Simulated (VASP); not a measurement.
# ZnPt (P4/mmm) in VASP: single point with PBEsol

Aim: the single point of ZnPt with PBEsol.

All numbers are computed with VASP 6.6.1; they aren't measurements. Logs are shortened: lines on timing, memory, paths and dates and some standing lists are left out, and cuts for length are marked.

## (1) The cell of the first run

Symmetry: P4/mmm, No. 123, tetragonal system. The conventional cell has a = 2.635 Å, b = 2.635 Å, c = 3.229 Å, α = 90.00°, β = 90.00°, γ = 90.00°. Within 3.3 Å of Zn (site symmetry 4/mmm) lie 8 Pt at 2.47 Å and 6 Zn at 2.63 to 3.23 Å. Within 3.3 Å of Pt (site symmetry 4/mmm) lie 8 Zn at 2.47 Å and 6 Pt at 2.63 to 3.23 Å.

## (2) Single point, PBEsol (strain -0.080 along x and y, -0.080 along z)

Input file INCAR:

```
SYSTEM = ZnPt
  PREC = Accurate
  ENCUT = 520
  EDIFF = 1E-6
  ISMEAR = 0
  SIGMA = 0.15
  LREAL = .False.
  LASPH = .True.
  NELM = 100
  ALGO = Fast
  ISIF = 2
  LWAVE = .False.
  LCHARG = .False.
  GGA = PS
  NBANDS = 18
```

Input file KPOINTS:

```
Automatic mesh
0
Gamma
  16 16 14
  0 0 0
```

Input file POSCAR:

```
ZnPt
1.0
    2.6348800000      0.0000000000      0.0000000000
    0.0000000000      2.6348800000      0.0000000000
    0.0000000000      0.0000000000      3.2292000000
Zn Pt
1 1
Direct
    0.5000000000      0.5000000000      0.5000000000
    0.0000000000      0.0000000000      0.0000000000
```

Potentials or basis: VASP PAW PBE potentials, release 64 (Zn, Pt).

Command:

```
> cat potpaw_PBE.64/Zn/POTCAR potpaw_PBE.64/Pt/POTCAR > POTCAR
> mpirun -np 1 vasp_std > vasp.out
```

OUTCAR:

```text
SYSTEM = ZnPt
   PREC = Accurate
   ENCUT = 520
   EDIFF = 1E-6
   ISMEAR = 0
   LREAL = .False.
   LASPH = .True.
   NELM = 100
   ISIF = 2
   GGA = PS

 ion  position               nearest neighbor table
   1  0.500  0.500  0.500-   2 2.47   2 2.47   2 2.47   2 2.47   2 2.47   2 2.47   2 2.47   2 2.47

   2  0.000  0.000  0.000-   1 2.47   1 2.47   1 2.47   1 2.47   1 2.47   1 2.47   1 2.47   1 2.47

  LATTYP: Found a simple tetragonal cell.
 ALAT       =     2.6348800000
 C/A-ratio  =     1.2255586592

  Lattice vectors:

 A1 = (   2.6348800000,   0.0000000000,   0.0000000000)
 A2 = (   0.0000000000,   2.6348800000,   0.0000000000)
 A3 = (   0.0000000000,   0.0000000000,   3.2292000000)

Analysis of symmetry for initial positions (statically):
=====================================================================
 Subroutine PRICEL returns:
 Original cell was already a primitive cell.

 Routine SETGRP: Setting up the symmetry group for a
 simple tetragonal supercell.

 Subroutine GETGRP returns: Found 16 space group operations
 (whereof 16 operations were pure point group operations)
 out of a pool of 16 trial point group operations.

The static configuration has the point symmetry D_4h.

Analysis of symmetry for dynamics (positions and initial velocities):
=====================================================================
 Subroutine PRICEL returns:
 Original cell was already a primitive cell.

 Routine SETGRP: Setting up the symmetry group for a
 simple tetragonal supercell.

 Subroutine GETGRP returns: Found 16 space group operations
 (whereof 16 operations were pure point group operations)
 out of a pool of 16 trial point group operations.

The dynamic configuration has the point symmetry D_4h.

 Subroutine INISYM returns: Found 16 space group operations
 (whereof 16 operations are pure point group operations),
 and found     1 'primitive' translations

----------------------------------------------------------------------------------------

                                     Primitive cell

  volume of cell :      22.4190

  direct lattice vectors                    reciprocal lattice vectors
     2.634880000  0.000000000  0.000000000     0.379523925  0.000000000  0.000000000
     0.000000000  2.634880000  0.000000000     0.000000000  0.379523925  0.000000000
     0.000000000  0.000000000  3.229200000     0.000000000  0.000000000  0.309674223

  length of vectors
     2.634880000  2.634880000  3.229200000     0.379523925  0.379523925  0.309674223

  position of ions in fractional coordinates (direct lattice)
     0.500000000  0.500000000  0.500000000
     0.000000000  0.000000000  0.000000000

  ion indices of the primitive-cell ions
   primitive index   ion index
                 1           1
                 2           2

----------------------------------------------------------------------------------------

 KPOINTS: Automatic mesh

Automatic generation of k-mesh.
 Grid dimensions read from file:
 generate k-points for:   16   16   14

 Generating k-lattice:

  Cartesian coordinates                     Fractional coordinates (reciprocal lattice)
     0.023720245  0.000000000  0.000000000     0.062500000  0.000000000  0.000000000
     0.000000000  0.023720245  0.000000000     0.000000000  0.062500000  0.000000000
     0.000000000  0.000000000  0.022119587     0.000000000  0.000000000  0.071428571

  Length of vectors
     0.023720245  0.023720245  0.022119587

  Shift w.r.t. Gamma in fractional coordinates (k-lattice)
     0.000000000  0.000000000  0.000000000

 Subroutine IBZKPT returns following result:
 ===========================================

 Found    360 irreducible k-points:

 Following reciprocal coordinates:
            Coordinates               Weight
  0.000000  0.000000  0.000000      1.000000
  0.062500  0.000000  0.000000      4.000000
  0.125000  0.000000  0.000000      4.000000
  0.187500  0.000000  0.000000      4.000000
  0.250000  0.000000  0.000000      4.000000
  0.312500  0.000000  0.000000      4.000000
[... 16 lines left out ...]
  0.437500  0.125000  0.000000      8.000000
  0.500000  0.125000  0.000000      4.000000
 [... further k-points ...]
   k-points           NKPTS =    360   k-points in BZ     NKDIM =    360   number of bands    NBANDS=     18
   number of dos      NEDOS =    301   number of ions     NIONS =      2
   total plane-waves  NPLWV =   9600
   dimension x,y,z NGX =    20 NGY =   20 NGZ =   24
   dimension x,y,z NGXF=    40 NGYF=   40 NGZF=   48
   ions per type =               1   1
   NGX,Y,Z   is equivalent  to a cutoff of  12.62, 12.62, 12.36 a.u.
   NGXF,Y,Z  is equivalent  to a cutoff of  25.24, 25.24, 24.71 a.u.
 SYSTEM =  ZnPt
   PREC   = accura    normal or accurate (medium, high low for compatibility)
   ISTART =      0    job   : 0-new  1-cont  2-samecut
   ICHARG =      2    charge: 1-file 2-atom 10-const
   ISPIN  =      1    spin polarized calculation?
   LNONCOLLINEAR =      F non collinear calculations
   LSORBIT =      F    spin-orbit coupling
   LASPH  =      T    aspherical Exc in radial PAW
   ENCUT  =  520.0 eV  38.22 Ry    6.18 a.u.   4.90  4.90  6.00*2*pi/ulx,y,z
   NELM   =    100;   NELMIN=  2; NELMDL= -5     # of ELM steps
   EDIFF  = 0.1E-05   stopping-criterion for ELM
   LREAL  =      F    real-space projection
   EDIFFG = 0.1E-04   stopping-criterion for IOM
   NSW    =      0    number of steps for IOM
   IBRION =     -1    ionic relax: 0-MD 1-quasi-New 2-CG
   NFREE  =      0    steps in history (QN), initial steepest desc. (CG)
   ISIF   =      2    stress and relaxation
   ISYM   =      2    0-nonsym 1-usesym 2-fastsym
   POTIM  = 0.5000    time-step for ionic-motion
   TEBEG  =    0.0;   TEEND  =   0.0 temperature during run
   PSTRESS=    0.0 pullay stress
   NELECT =      22.0000    total number of electrons
   NUPDOWN=      -1.0000    fix difference up-down
   EMIN   =  10.00;   EMAX   =-10.00  energy-range for DOS
   EFERMI =   0.00;   METHOD = LEGACY
   ISMEAR =     0;   SIGMA  =   0.15  broadening in eV -4-tet -1-fermi 0-gaus
   EFERMI_NEDOS =   21; number of points for ismear=-14 and -15
   IALGO  =     68    algorithm
   IMIX   =      4    mixing-type and parameters
     AMIX     =   0.40;   BMIX     =  1.00
     AMIX_MAG =   1.60;   BMIX_MAG =  1.00
  volume/ion in A,a.u.               =      11.21        75.65
  Fermi-wavevector in a.u.,A,eV,Ry     =   1.626835  3.074272 36.009073  2.646592
  Thomas-Fermi vector in A             =   2.719729
   LORBIT       =      0    0 simple, 1 ext, 2 COOP (PROOUT), +10 PAW based schemes
   GGA     = PS    functional components
   LHFCALC =     F    Hartree Fock is set to
   AEXX    =    0.0000 exact exchange contribution
   IVDW    =     0    specifies the selected vdW correction
   LEPSILON=     F    determine dielectric tensor
   LRPA    =     F    only Hartree local field effects (RPA)
 non-spin polarized calculation
 RMM-DIIS sequential band-by-band and
 Gauss-broadening in eV      SIGMA  =   0.15
  energy-cutoff  :      520.00
  volume of cell :       22.42
 maximum number of plane-waves:       618
 NGX is ok and might be reduce to    20
   NGX =  9   NGY =  9   NGZ = 13

 number of electron      22.0000023 magnetization

 Free energy of the ion-electron system (eV)
  ---------------------------------------------------
  ext. energy  EPLUGINS =         0.00000000
  ---------------------------------------------------
  free energy    TOTEN  =        -8.56890044 eV

  energy without entropy =       -8.56578111  energy(sigma->0) =       -8.56734078

 E-fermi :  11.0930     XC(G=0): -14.4717

 val. band max:       11.0688616972   @ k =   0.5000   0.3750   0.1429
 cond. band min:      11.1357859303   @ k =   0.2500   0.2500   0.5000
 fundamental gap:      0.0669242332
 Fermi energy:        11.0930060206

 k-point     1 :       0.0000    0.0000    0.0000
  band No.  band energies     occupation
      1      -2.0445      2.00000
      2       1.3948      2.00000
      3       1.6213      2.00000
      4       3.1088      2.00000
      5       3.1088      2.00000
      6       3.5835      2.00000
[... 10 lines left out ...]
     17      28.8402      0.00000
     18      29.6714      0.00000

 k-point     2 :       0.0625    0.0000    0.0000
  band No.  band energies     occupation
      1      -1.9365      2.00000
      2       1.4448      2.00000
      3       1.6664      2.00000
      4       3.0970      2.00000
      5       3.1228      2.00000
      6       3.5709      2.00000
[... 10 lines left out ...]
     17      28.9671      0.00000
     18      30.0883      0.00000

 k-point     3 :       0.1250    0.0000    0.0000
  band No.  band energies     occupation
      1      -1.6195      2.00000
      2       1.5801      2.00000
      3       1.8019      2.00000
      4       3.0646      2.00000
      5       3.1630      2.00000
      6       3.5353      2.00000
[... 10 lines left out ...]
     17      29.2935      0.00000
     18      31.7221      0.00000

 k-point     4 :       0.1875    0.0000    0.0000
  band No.  band energies     occupation
      1      -1.1141      2.00000
      2       1.7692      2.00000
      3       2.0170      2.00000
      4       3.0194      2.00000
      5       3.2242      2.00000
      6       3.4832      2.00000
[... 375 lines left out ...]
      4       2.7253      2.00000
      5       3.1764      2.00000
      6       3.4111      2.00000
[... 10 lines left out ...]
     17      27.8620      0.00000
     18      28.5973      0.00000

 k-point    23 :       0.4375    0.1250    0.0000
  band No.  band energies     occupation
      1       1.9397      2.00000
      2       2.5883      2.00000
      3       2.7015      2.00000
      4       2.7345      2.00000
      5       3.0912      2.00000
      6       3.5453      2.00000
[... 10 lines left out ...]
     17      26.1905      0.00000
     18      28.7485      0.00000

 k-point    24 :       0.5000    0.1250    0.0000
  band No.  band energies     occupation
      1       2.2343      2.00000
      2       2.5120      2.00000
      3       2.7368      2.00000
      4       2.7460      2.00000
      5       3.0500      2.00000
      6       3.6347      2.00000
[... 10 lines left out ...]
     17      25.1418      0.00000
     18      28.9354      0.00000

 [... further k-points ...]

------------------------ aborting loop because EDIFF is reached ----------------------------------------

  FORCE on cell =-STRESS in cart. coord.  units (eV):
  Direction    XX          YY          ZZ          XY          YZ          ZX
  --------------------------------------------------------------------------------------
  -------------------------------------------------------------------------------------
  Total       11.4155091     11.4155091     10.7469499      0.0000000      0.0000000      0.0000000
  in kB      815.8104101    815.8104101    768.0317599      0.0000000      0.0000000      0.0000000
  external PRESSURE =     799.8841934 kB  Pullay stress =       0.0000000 kB

 VOLUME and BASIS-vectors are now :
 -----------------------------------------------------------------------------
  energy-cutoff  :      520.00
  volume of cell :       22.42
      direct lattice vectors                 reciprocal lattice vectors
     2.634880000  0.000000000  0.000000000     0.379523925  0.000000000  0.000000000
     0.000000000  2.634880000  0.000000000     0.000000000  0.379523925  0.000000000
     0.000000000  0.000000000  3.229200000     0.000000000  0.000000000  0.309674223

 POSITION                                       TOTAL-FORCE (eV/Angst)
 -----------------------------------------------------------------------------------
      1.31744      1.31744      1.61460         0.000000      0.000000      0.000000
      0.00000      0.00000      0.00000         0.000000      0.000000      0.000000
 -----------------------------------------------------------------------------------
    total drift:                               -0.000000      0.000000      0.000000

  FREE ENERGIE OF THE ION-ELECTRON SYSTEM (eV)
  ---------------------------------------------------
  free  energy   TOTEN  =        -8.5689004445 eV

  energy  without entropy=       -8.5657811119  energy(sigma->0) =       -8.56734078
```

It took 65 s on 1 thread of Intel Xeon Platinum 8488C (Sapphire Rapids), shared host; peak memory 0.25 GiB.

What came out:

| Property | Result |
| --- | --- |
| Free energy | -8.5689 eV |
| Pressure | 80.0 GPa |
| Band gap on the k mesh | zero (bands 11 and 12 overlap by 5.97 eV) |

Levels at points of the mesh, in eV from the Fermi level:
| k point | band 9 | band 10 | band 11 | band 12 | band 13 | band 14 |
| --- | --- | --- | --- | --- | --- | --- |
| (0.00, 0.00, 0.00) | -1.82 | -1.82 | -1.08 | 2.19 | 9.16 | 9.16 |
| (0.50, 0.00, 0.00) | -4.81 | -3.75 | -2.13 | 1.86 | 9.72 | 11.14 |
| (0.50, 0.50, 0.00) | -3.08 | -1.28 | -1.28 | 0.56 | 7.00 | 7.90 |
| (0.00, 0.00, 0.50) | -3.36 | -3.36 | -2.57 | -1.24 | 12.94 | 14.89 |
| (0.50, 0.00, 0.50) | -2.68 | -2.35 | -1.90 | -1.40 | 4.57 | 6.05 |
| (0.50, 0.50, 0.50) | -1.62 | 0.58 | 3.39 | 5.87 | 5.87 | 5.96 |

Caveat: the cell differs from its parent crystal (strain -0.080 along x and y, -0.080 along z); the cell stands under pressure; the PAW data sets were made with another functional, which shifts forces and pressure a little; spin-orbit coupling is left out, which moves the levels of the heavy elements.

The gap in the log of VASP goes by the Fermi energy; the results here count the filled bands.